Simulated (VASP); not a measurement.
# ThIr2: accuracy against cost in the SCF solver and PAW data sets, part 3 of 3

Aim: find what the SCF solver and PAW data sets change for ThIr2, and what they cost. The series runs use PBEsol. The start is a cell from a database of measured crystal structures.

VASP 6.6.1, plane waves and PAW; the level of theory is named at each step.

Still holding for the runs below: The k-mesh is coarse for a metal.

So far. Step 11 (PAW data sets: minimal 64: Th Ir): The series starts at -10.0564 eV an atom and -1.43 GPa, after 21 cycles in 25 s. Step 12 (PAW data sets: recommended 54: Th Ir): With 60 valence electrons the pressure is -1.43 GPa, +0.00 GPa from the first of the series, after 21 cycles in 26 s.

## 13. PAW data sets: GW 64: Th Ir sv GW

This step: PBEsol; plane waves and PAW (Th, Ir_sv_GW) (VASP 6.6.1).

INCAR

```
SYSTEM = ThIr2
PREC = Accurate
ENCUT = 420
EDIFF = 1E-06
NELM = 100
ISMEAR = -1
SIGMA = 0.05
LREAL = .FALSE.
ALGO = Normal
GGA = PS
NBANDS = 57
LASPH = .TRUE.
LORBIT = 11
LWAVE = .FALSE.
LCHARG = .FALSE.
KPAR = 4
ISIF = 2
```

POSCAR

```
ThIr2
1.0
    0.0000000000      3.8210000000      3.8210000000
    3.8210000000      0.0000000000      3.8210000000
    3.8210000000      3.8210000000      0.0000000000
Th Ir
2 4
Direct
    0.0000000000      0.0000000000      0.0000000000
    0.2500000000      0.2500000000      0.2500000000
    0.6250000000      0.6250000000      0.6250000000
    0.1250000000      0.6250000000      0.6250000000
    0.6250000000      0.6250000000      0.1250000000
    0.6250000000      0.1250000000      0.6250000000
```

KPOINTS

```
Automatic mesh
0
Gamma
5 5 5
0 0 0
```

Potentials, in the order of the species: Th and Ir_sv_GW (PBE family, release 64).

On the command line:

```
$ mpirun -np 4 vasp_std
```

Output:

```text
[... set-up lines as in an earlier step ...]
 entering main loop
       N       E                     dE             d eps       ncg     rms          rms(c)
DAV:   1     0.130253965341E+04    0.13025E+04   -0.47219E+04  1188   0.147E+03
DAV:   2     0.739454598059E+02   -0.12286E+04   -0.11854E+04  1215   0.498E+02
DAV:   3    -0.629048818846E+02   -0.13685E+03   -0.13051E+03  1637   0.158E+02
DAV:   4    -0.737931679427E+02   -0.10888E+02   -0.10315E+02  1896   0.396E+01
[...]
DAV:  16    -0.625657731155E+02    0.15258E-04   -0.12549E-04  1589   0.475E-02    0.109E-01
DAV:  17    -0.625657562592E+02    0.16856E-04   -0.68325E-05  1511   0.300E-02    0.440E-02
DAV:  18    -0.625657560453E+02    0.21393E-06   -0.81039E-06  1446   0.961E-03
   1 F= -.62565756E+02 E0= -.62535061E+02  d E =-.613905E-01
```

It took 30 s on 4 MPI ranks of Intel Xeon Platinum 8259CL at 2.50GHz (Skylake/Cascade Lake), shared host; peak memory 0.94 GiB.

OUTCAR, selected parts (step 13):

```text
  Total       -1.9912017     -1.9912017     -1.9912017     -0.0000000      0.0000000     -0.0000000
  in kB      -28.5933300    -28.5933300    -28.5933300     -0.0000000      0.0000000     -0.0000000
  external PRESSURE =     -28.5933300 kB  Pullay stress =       0.0000000 kB

 POSITION                                       TOTAL-FORCE (eV/Angst)
 -----------------------------------------------------------------------------------
      0.00000      0.00000      0.00000         0.000000      0.000000      0.000000
      1.91050      1.91050      1.91050        -0.000000     -0.000000     -0.000000
      4.77625      4.77625      4.77625        -0.000000      0.000000      0.000000
      4.77625      2.86575      2.86575        -0.000000      0.000000      0.000000
      2.86575      2.86575      4.77625         0.000000      0.000000      0.000000
      2.86575      4.77625      2.86575         0.000000      0.000000      0.000000
 -----------------------------------------------------------------------------------
    total drift:                                0.000000      0.000000      0.000000

  FREE ENERGIE OF THE ION-ELECTRON SYSTEM (eV)
  ---------------------------------------------------
  free  energy   TOTEN  =       -62.5657560453 eV

  energy  without entropy=      -62.5043655334  energy(sigma->0) =      -62.53506079

[... 3 further parts left out ...]
[key lines of the parts left out:]
E-fermi :  10.6136
```

With 92 valence electrons the pressure is -2.86 GPa, -1.43 GPa from the first of the series, after 18 cycles in 30 s.

## 14. PAW data sets: soft 64: Th s Ir

This step: PBEsol; plane waves and PAW (Th_s, Ir) (VASP 6.6.1).

INCAR, as its differences from that of step 13:

```diff
@@ -2,3 +2,3 @@
 PREC = Accurate
-ENCUT = 420
+ENCUT = 400
 EDIFF = 1E-06
@@ -10,3 +10,3 @@
 GGA = PS
-NBANDS = 57
+NBANDS = 34
 LASPH = .TRUE.
```

POSCAR is that of step 13.

KPOINTS is that of step 13.

The projector-augmented-wave data sets are Th_s and Ir (PBE family, release 64).

On the command line:

```
$ mpirun -np 4 vasp_std
```

Output:

```text
[... set-up lines as in an earlier step ...]
 entering main loop
       N       E                     dE             d eps       ncg     rms          rms(c)
DAV:   1     0.416195777513E+03    0.41620E+03   -0.19061E+04   680   0.136E+03
DAV:   2     0.415253991521E+02   -0.37467E+03   -0.35601E+03   680   0.354E+02
DAV:   3    -0.564307192082E+02   -0.97956E+02   -0.95921E+02  1064   0.126E+02
DAV:   4    -0.644870707592E+02   -0.80564E+01   -0.77992E+01   870   0.448E+01
[...]
DAV:  12    -0.599754216900E+02   -0.56665E-05   -0.22971E-04   904   0.857E-02    0.242E-02
DAV:  13    -0.599754125171E+02    0.91729E-05   -0.47553E-05  1016   0.392E-02    0.992E-03
DAV:  14    -0.599754123012E+02    0.21597E-06   -0.91269E-06   824   0.200E-02
   1 F= -.59975412E+02 E0= -.59944391E+02  d E =-.620425E-01
```

Elapsed: 17 s, on 4 MPI ranks; peak memory 0.91 GiB.

OUTCAR, selected parts (step 14):

```text
  Total       -0.6527415     -0.6527415     -0.6527415     -0.0000000      0.0000000      0.0000000
  in kB       -9.3732605     -9.3732605     -9.3732605     -0.0000000      0.0000000      0.0000000
  external PRESSURE =      -9.3732605 kB  Pullay stress =       0.0000000 kB

 POSITION                                       TOTAL-FORCE (eV/Angst)
 -----------------------------------------------------------------------------------
      0.00000      0.00000      0.00000         0.000000      0.000000      0.000000
      1.91050      1.91050      1.91050        -0.000000     -0.000000     -0.000000
      4.77625      4.77625      4.77625        -0.000000     -0.000000     -0.000000
      4.77625      2.86575      2.86575        -0.000000     -0.000000     -0.000000
      2.86575      2.86575      4.77625        -0.000000      0.000000     -0.000000
      2.86575      4.77625      2.86575        -0.000000      0.000000     -0.000000
 -----------------------------------------------------------------------------------
    total drift:                                0.000000      0.000000      0.000000

  FREE ENERGIE OF THE ION-ELECTRON SYSTEM (eV)
  ---------------------------------------------------
  free  energy   TOTEN  =       -59.9754123012 eV

  energy  without entropy=      -59.9133697577  energy(sigma->0) =      -59.94439103

[... 1 part as in an earlier step ...]

[... 2 further parts left out ...]
[key lines of the parts left out:]
E-fermi :   6.8512
```

With 56 valence electrons the pressure is -0.94 GPa, +0.49 GPa from the first of the series, after 14 cycles in 17 s.

## 15. The PAW data sets series as a table

This step: convergence of PBEsol results with the datasets; plane waves and PAW (VASP 6.6.1).

Derived from the runs above.

Results of the series, by row:

```
                      setting     status  pressure (GPa)  SCF cycles  wall time (s)
    minimal 64: Th Ir, 400 eV  converged          -1.432          21             25
recommended 54: Th Ir, 400 eV  converged          -1.432          21             26
   gw 64: Th Ir_sv_GW, 420 eV  converged          -2.859          18             30
     soft 64: Th_s Ir, 400 eV  converged         -0.9373          14           17.2
```

## 16. Outcome

```yaml
fewest_scf_cycles: ALGO = Normal; AMIX = 0.1, BMIX = 0.01 (21)
most_scf_cycles_among_converged_runs: ALGO = VeryFast (43)
spread_of_the_pressure_over_the_scf_solver: 0.0177 GPa
spread_of_the_energy_over_the_scf_solver: 0.00312 meV/atom
spread_of_the_pressure_over_the_paw_data_sets: 1.92 GPa
```

All SCF solvers that converged agree within 0.05 meV an atom. No setting beats the 27 s of ALGO = Normal by a fifth or more; the slowest converged run is ALGO = VeryFast, at 48 s. On a shared host such times are rough. The choice of data set moves the pressure between -2.86 GPa (gw 64: Th Ir_sv_GW) and -0.94 GPa (soft 64: Th_s Ir); the cutoffs differ too (400 and 420 eV). Data sets differ in their zero of energy, so energies are not compared. ALGO = Damped did not converge. Forces vanish by symmetry in this cell, so the series can't test them.

[Lines on the potential files, build, host, timing and source positions are cut from VASP's logs without a mark.]

[Logs are printed without paths, hosts, clocks, repeated set-up lines and the standing remarks that a program may print on its own settings, such as how far it seeks lower states.]

[Hosts, paths, dates, database ids (printed as entryN), source tags and the programs' standing remarks are cut or masked in the printed files.]

[A measured line is paired with the nearest computed mode of its activity, which favours agreement.]

[In band tables of VASP the shares of atoms and orbitals are scaled to a sum of 1 inside the atoms' spheres.]
